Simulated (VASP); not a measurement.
# VCr3 (Fm-3m) in VASP: notebook

Aim: see how the results for VCr3 move with the level of theory and the settings. Levels: PBEsol+D3(BJ), PBEsol. Tasks: relaxation of cell and atoms.

All numbers are computed with VASP 6.6.1; they aren't measurements. Logs are shortened: lines on timing, memory, paths and dates and some standing lists are left out, and cuts for length are marked.

**1. The cell of the first run**

It takes space group Fm-3m (No. 225, cubic). Conventional cell: a = 5.725 Å, b = 5.725 Å, c = 5.725 Å, α = 90.00°, β = 90.00°, γ = 90.00°. Within 3.3 Å of V (site symmetry m-3m) lie 14 Cr at 2.48 to 2.86 Å. Within 3.3 Å of Cr (site symmetry -43m) lie 10 Cr at 2.48 to 2.86 Å and 4 V at 2.48 Å. Within 3.3 Å of Cr (site symmetry m-3m) lie 8 Cr at 2.48 Å and 6 V at 2.86 Å.

**2. Relaxation of cell and atoms, PBEsol+D3(BJ), collinear spin, ferromagnetic start**

The input, INCAR:

```
SYSTEM = VCr3
PREC     = Accurate       ! precision mode
ENCUT    = 600            ! plane-wave cutoff, eV
EDIFF    = 1E-7           ! SCF threshold, eV
ISMEAR   = -1             ! smearing method
SIGMA    = 0.1            ! smearing width, eV
LREAL    = .FALSE.        ! projectors in reciprocal space
LASPH    = .TRUE.         ! aspherical terms in the spheres
NELM     = 150            ! most SCF steps
ALGO     = Normal         ! electronic algorithm
ISIF     = 3              ! what is computed and relaxed
LWAVE    = .FALSE.        ! write WAVECAR
LCHARG   = .FALSE.        ! write CHGCAR
ISPIN    = 2              ! spin polarisation
MAGMOM   = 1.5 3 3 3      ! initial moments
LORBIT   = 11             ! projections on sites
LMAXMIX  = 4              ! l up to which the mixer works
GGA      = PS             ! functional
IVDW     = 12             ! dispersion correction
IBRION   = 2              ! ionic algorithm
NSW      = 80             ! ionic steps
EDIFFG   = -0.01          ! ionic threshold
```

The input, KPOINTS:

```
regular mesh
0
G
  7 7 7
  0 0 0
```

The input, POSCAR:

```
VCr3
1.0
    0.0000000000      2.8626370000      2.8626370000
    2.8626370000      0.0000000000      2.8626370000
    2.8626370000      2.8626370000      0.0000000000
V Cr
1 3
Direct
    0.5000000000      0.5000000000      0.5000000000
    0.7500000000      0.7500000000      0.7500000000
    0.2500000000      0.2500000000      0.2500000000
    0.0000000000      0.0000000000      0.0000000000
```

Potentials or basis: VASP PAW PBE potentials, release 64 (V_sv, Cr_pv).

Run with:

```bash
$ cat potpaw_PBE.64/V_sv/POTCAR potpaw_PBE.64/Cr_pv/POTCAR > POTCAR
$ mpirun -np 1 vasp_std > vasp.out
```

OUTCAR:

```text
SYSTEM = VCr3
   PREC = Accurate
   ENCUT = 600
   EDIFF = 1E-7
   ISMEAR = -1
   LREAL = .FALSE.
   LASPH = .TRUE.
   NELM = 150
   ISIF = 3
   ISPIN = 2
   LORBIT = 11
   GGA = PS
   IVDW = 12
   IBRION = 2
   NSW = 80
   EDIFFG = -0.01
 IVDW          = 12

 ion  position               nearest neighbor table
   1  0.500  0.500  0.500-   3 2.48   3 2.48   3 2.48   2 2.48   3 2.48   2 2.48   2 2.48   2 2.48
                             4 2.86   4 2.86   4 2.86   4 2.86   4 2.86   4 2.86
   2  0.750  0.750  0.750-   1 2.48   1 2.48   1 2.48   1 2.48   4 2.48   4 2.48   4 2.48   4 2.48
                             3 2.86   3 2.86   3 2.86   3 2.86   3 2.86   3 2.86
   3  0.250  0.250  0.250-   4 2.48   4 2.48   4 2.48   1 2.48   4 2.48   1 2.48   1 2.48   1 2.48
                             2 2.86   2 2.86   2 2.86   2 2.86   2 2.86   2 2.86
   4  0.000  0.000  0.000-   2 2.48   2 2.48   2 2.48   2 2.48   3 2.48   3 2.48   3 2.48   3 2.48
                             1 2.86   1 2.86   1 2.86   1 2.86   1 2.86   1 2.86

  LATTYP: Found a face centered cubic cell.
 ALAT       =     5.7252740000

  Lattice vectors:

 A1 = (   0.0000000000,   2.8626370000,   2.8626370000)
 A2 = (   2.8626370000,   0.0000000000,   2.8626370000)
 A3 = (   2.8626370000,   2.8626370000,   0.0000000000)

Analysis of symmetry for initial positions (statically):
=====================================================================
 Subroutine PRICEL returns:
 Original cell was already a primitive cell.

 Routine SETGRP: Setting up the symmetry group for a
 face centered cubic supercell.

 Subroutine GETGRP returns: Found 48 space group operations
 (whereof 48 operations were pure point group operations)
 out of a pool of 48 trial point group operations.

The static configuration has the point symmetry O_h .

Analysis of symmetry for dynamics (positions and initial velocities):
=====================================================================
 Subroutine PRICEL returns:
 Original cell was already a primitive cell.

 Routine SETGRP: Setting up the symmetry group for a
 face centered cubic supercell.

 Subroutine GETGRP returns: Found 48 space group operations
 (whereof 48 operations were pure point group operations)
 out of a pool of 48 trial point group operations.

The dynamic configuration has the point symmetry O_h .

Analysis of structural, dynamic, and magnetic symmetry:
=====================================================================
 Subroutine PRICEL returns:
 Original cell was already a primitive cell.

 Routine SETGRP: Setting up the symmetry group for a
 face centered cubic supercell.

 Subroutine GETGRP returns: Found 48 space group operations
 (whereof 48 operations were pure point group operations)
 out of a pool of 48 trial point group operations.

The overall configuration has the point symmetry O_h .

 Subroutine INISYM returns: Found 48 space group operations
 (whereof 48 operations are pure point group operations),
 and found     1 'primitive' translations

----------------------------------------------------------------------------------------

                                     Primitive cell

  volume of cell :      46.9168

  direct lattice vectors                    reciprocal lattice vectors
     0.000000000  2.862637000  2.862637000    -0.174664130  0.174664130  0.174664130
     2.862637000  0.000000000  2.862637000     0.174664130 -0.174664130  0.174664130
     2.862637000  2.862637000  0.000000000     0.174664130  0.174664130 -0.174664130

  length of vectors
     4.048380070  4.048380070  4.048380070     0.302527147  0.302527147  0.302527147

  position of ions in fractional coordinates (direct lattice)
     0.500000000  0.500000000  0.500000000
     0.750000000  0.750000000  0.750000000
     0.250000000  0.250000000  0.250000000
     0.000000000  0.000000000  0.000000000

  ion indices of the primitive-cell ions
   primitive index   ion index
                 1           1
                 2           2
                 3           3
                 4           4

----------------------------------------------------------------------------------------

 KPOINTS: regular mesh

Automatic generation of k-mesh.
 Grid dimensions read from file:
 generate k-points for:    7    7    7

 Generating k-lattice:

  Cartesian coordinates                     Fractional coordinates (reciprocal lattice)
    -0.024952019  0.024952019  0.024952019     0.142857143  0.000000000  0.000000000
     0.024952019 -0.024952019  0.024952019     0.000000000  0.142857143  0.000000000
     0.024952019  0.024952019 -0.024952019     0.000000000  0.000000000  0.142857143

  Length of vectors
     0.043218164  0.043218164  0.043218164

  Shift w.r.t. Gamma in fractional coordinates (k-lattice)
     0.000000000  0.000000000  0.000000000

 Subroutine IBZKPT returns following result:
 ===========================================

 Found     20 irreducible k-points:

 Following reciprocal coordinates:
            Coordinates               Weight
  0.000000  0.000000  0.000000      1.000000
  0.142857  0.000000  0.000000      8.000000
  0.285714  0.000000  0.000000      8.000000
  0.428571  0.000000  0.000000      8.000000
  0.142857  0.142857  0.000000      6.000000
  0.285714  0.142857  0.000000     24.000000
[... 12 lines left out ...]
 -0.428571  0.428571  0.142857     24.000000
 -0.285714  0.428571  0.142857     24.000000
   k-points           NKPTS =     20   k-points in BZ     NKDIM =     20   number of bands    NBANDS=     34
   number of dos      NEDOS =    301   number of ions     NIONS =      4
   total plane-waves  NPLWV =  32768
   dimension x,y,z NGX =    32 NGY =   32 NGZ =   32
   dimension x,y,z NGXF=    64 NGYF=   64 NGZF=   64
   ions per type =               1   3
   NGX,Y,Z   is equivalent  to a cutoff of  13.14, 13.14, 13.14 a.u.
   NGXF,Y,Z  is equivalent  to a cutoff of  26.28, 26.28, 26.28 a.u.
 SYSTEM =  VCr3
   PREC   = accura    normal or accurate (medium, high low for compatibility)
   ISTART =      0    job   : 0-new  1-cont  2-samecut
   ICHARG =      2    charge: 1-file 2-atom 10-const
   ISPIN  =      2    spin polarized calculation?
   LNONCOLLINEAR =      F non collinear calculations
   LSORBIT =      F    spin-orbit coupling
   LASPH  =      T    aspherical Exc in radial PAW
   ENCUT  =  600.0 eV  44.10 Ry    6.64 a.u.   8.09  8.09  8.09*2*pi/ulx,y,z
   NELM   =    150;   NELMIN=  2; NELMDL= -5     # of ELM steps
   EDIFF  = 0.1E-06   stopping-criterion for ELM
   LREAL  =      F    real-space projection
   EDIFFG = -.1E-01   stopping-criterion for IOM
   NSW    =     80    number of steps for IOM
   IBRION =      2    ionic relax: 0-MD 1-quasi-New 2-CG
   NFREE  =      1    steps in history (QN), initial steepest desc. (CG)
   ISIF   =      3    stress and relaxation
   ISYM   =      2    0-nonsym 1-usesym 2-fastsym
   POTIM  = 0.5000    time-step for ionic-motion
   TEBEG  =    0.0;   TEEND  =   0.0 temperature during run
   PSTRESS=    0.0 pullay stress
   NELECT =      49.0000    total number of electrons
   NUPDOWN=      -1.0000    fix difference up-down
   EMIN   =  10.00;   EMAX   =-10.00  energy-range for DOS
   EFERMI =   0.00;   METHOD = LEGACY
   ISMEAR =    -1;   SIGMA  =   0.10  broadening in eV -4-tet -1-fermi 0-gaus
   EFERMI_NEDOS =   21; number of points for ismear=-14 and -15
   IALGO  =     38    algorithm
   IMIX   =      4    mixing-type and parameters
     AMIX     =   0.40;   BMIX     =  1.00
     AMIX_MAG =   1.60;   BMIX_MAG =  1.00
  volume/ion in A,a.u.               =      11.73        79.15
  Fermi-wavevector in a.u.,A,eV,Ry     =   1.660978  3.138794 37.536410  2.758848
  Thomas-Fermi vector in A             =   2.748121
   LORBIT       =     11    0 simple, 1 ext, 2 COOP (PROOUT), +10 PAW based schemes
   GGA     = PS    functional components
   LHFCALC =     F    Hartree Fock is set to
   AEXX    =    0.0000 exact exchange contribution
   IVDW    =    12    specifies the selected vdW correction
   LEPSILON=     F    determine dielectric tensor
   LRPA    =     F    only Hartree local field effects (RPA)
 conjugate gradient relaxation of ions
 spin polarized calculation
  energy-cutoff  :      600.00
  volume of cell :       46.92
 maximum number of plane-waves:      1584
   NGX = 17   NGY = 17   NGZ = 17

--------------------------------------- Ionic step        1  -------------------------------------------

 number of electron      49.0000023 magnetization      -0.0000837

 number of electron      49.0000023 magnetization       0.0000538

 Free energy of the ion-electron system (eV)
  ---------------------------------------------------
  ext. energy  EPLUGINS =         0.00000000
  ---------------------------------------------------
  free energy    TOTEN  =       -40.64962598 eV

  energy without entropy =      -40.56665889  energy(sigma->0) =      -40.60814243

------------------------ aborting loop because EDIFF is reached ----------------------------------------

 Edisp (eV)   -2.07816

 E8    (eV) :    -1.4036

  FORCE on cell =-STRESS in cart. coord.  units (eV):
  Direction    XX          YY          ZZ          XY          YZ          ZX
  --------------------------------------------------------------------------------------
  -------------------------------------------------------------------------------------
  Total      -3.51182    -3.51182    -3.51182     0.00000    -0.00000     0.00000
  in kB    -119.92625  -119.92625  -119.92625     0.00000    -0.00000     0.00000
  external pressure =     -119.93 kB  Pullay stress =        0.00 kB

 VOLUME and BASIS-vectors are now :
 -----------------------------------------------------------------------------
  energy-cutoff  :      600.00
  volume of cell :       46.92
      direct lattice vectors                 reciprocal lattice vectors
     0.000000000  2.862637000  2.862637000    -0.174664130  0.174664130  0.174664130
     2.862637000  0.000000000  2.862637000     0.174664130 -0.174664130  0.174664130
     2.862637000  2.862637000  0.000000000     0.174664130  0.174664130 -0.174664130
[... 98 lines left out ...]
  FREE ENERGIE OF THE ION-ELECTRON SYSTEM (eV)
  ---------------------------------------------------
  free  energy   TOTEN  =       -42.8131092569 eV

  energy  without entropy=      -42.7309524265  energy(sigma->0) =      -42.77203084

--------------------------------------- Ionic step        4  -------------------------------------------

 number of electron      48.9999971 magnetization       0.0000000

 number of electron      48.9999971 magnetization      -0.0000000

 Free energy of the ion-electron system (eV)
  ---------------------------------------------------
  ext. energy  EPLUGINS =         0.00000000
  ---------------------------------------------------
  free energy    TOTEN  =       -40.63306749 eV

  energy without entropy =      -40.55091564  energy(sigma->0) =      -40.59199156

 E-fermi :  11.3954     XC(G=0): -14.0492

 val. band max:       11.3358850839   @ k =  -0.4286   0.4286   0.1429
 cond. band min:      11.4447795740   @ k =  -0.2857   0.1429   0.0000
 fundamental gap:      0.1088944901
 Fermi energy:        11.3953950616

 spin component 1

 k-point     1 :       0.0000    0.0000    0.0000
  band No.  band energies     occupation
      1     -52.1050      1.00000
      2     -31.5432      1.00000
      3     -31.5432      1.00000
      4     -31.5432      1.00000
      5     -31.3177      1.00000
      6     -31.3177      1.00000
[... 729 lines left out ...]
     33      14.1106      0.00000
     34      14.7203      0.00000
 Fermi energy:        11.3953950616

 spin component 2

 k-point     1 :       0.0000    0.0000    0.0000
  band No.  band energies     occupation
      1     -52.1050      1.00000
      2     -31.5432      1.00000
      3     -31.5432      1.00000
      4     -31.5432      1.00000
      5     -31.3177      1.00000
      6     -31.3177      1.00000
[... 755 lines left out ...]
 POSITION                                       TOTAL-FORCE (eV/Angst)
 -----------------------------------------------------------------------------------
      2.81754      2.81754      2.81754         0.000000      0.000000     -0.000000
      4.22631      4.22631      4.22631        -0.000000     -0.000000     -0.000000
      1.40877      1.40877      1.40877         0.000000      0.000000      0.000000
      2.81754      5.63508      2.81754         0.000000      0.000000     -0.000000
 -----------------------------------------------------------------------------------
    total drift:                               -0.000000     -0.000000      0.000000

  FREE ENERGIE OF THE ION-ELECTRON SYSTEM (eV)
  ---------------------------------------------------
  free  energy   TOTEN  =       -42.8131591401 eV

  energy  without entropy=      -42.7310072863  energy(sigma->0) =      -42.77208321

 reached required accuracy - stopping structural energy minimisation

 total charge

# of ion       s       p       d       tot
------------------------------------------
    1        2.378   6.302   3.212  11.893
    2        0.450   6.422   4.313  11.185
    3        0.450   6.422   4.313  11.185
    4        0.453   6.444   4.257  11.155
--------------------------------------------------
tot          3.732  25.589  16.096  45.417

 magnetization (x)

# of ion       s       p       d       tot
------------------------------------------
    1       -0.000   0.000  -0.000  -0.000
    2       -0.000   0.000   0.000   0.000
    3       -0.000   0.000   0.000   0.000
    4        0.000  -0.000  -0.000  -0.000
--------------------------------------------------
tot         -0.000  -0.000   0.000   0.000
```

Run time: 3.6 min. Hardware: 1 thread of AMD EPYC 9R45 (Zen 5), shared host; peak memory 0.22 GiB.

Results:

| Quantity | Value |
| --- | --- |
| Free energy | -42.8132 eV |
| Relaxed volume | 11.18 Å³/atom |
| Relaxed cell | a = 3.985 Å, b = 3.985 Å, c = 3.985 Å, α = 60.00°, β = 60.00°, γ = 60.00° |
| Space group after relaxing (to 0.1 Å) | Fm-3m (No. 225) |
| Energy gained by relaxing | 21.3 meV/atom |
| Ionic steps | 4 |
| Pressure after relaxing | 0.0 GPa |
| Net moment | 0.00 μB per cell |
| Valence electrons inside the program's atomic spheres | V 11.89; Cr 11.19, 11.15 (each value once) |
| Dispersion energy per atom | -0.545 eV |

The path:
| step | energy change (eV) | largest force (eV/Å) | pressure (GPa) | volume (Å³) |
| --- | --- | --- | --- | --- |
| 1 | 0.0000 | 0.0000 | -11.99 | 46.92 |
| 2 | 0.1914 | 0.0000 | 27.03 | 41.20 |
| 3 | -0.0853 | 0.0000 | -0.31 | 44.78 |
| 4 | -0.0854 | 0.0000 | -0.03 | 44.73 |

Final structure:
```cif
data_structure
_symmetry_space_group_name_H-M 'P 1'
_symmetry_Int_Tables_number 1
_cell_length_a 3.9846
_cell_length_b 3.9846
_cell_length_c 3.9846
_cell_angle_alpha 60.000
_cell_angle_beta 60.000
_cell_angle_gamma 60.000
_cell_volume 44.73
loop_
_atom_site_label
_atom_site_type_symbol
_atom_site_fract_x
_atom_site_fract_y
_atom_site_fract_z
_atom_site_occupancy
V1 V 0.50000 0.50000 0.50000 1
Cr1 Cr 0.75000 0.75000 0.75000 1
Cr2 Cr 0.25000 0.25000 0.25000 1
Cr3 Cr 0.00000 0.00000 0.00000 1
```

Caveat: the PAW data sets were made with another functional, which shifts forces and pressure a little.

[end of part 1 of 2]
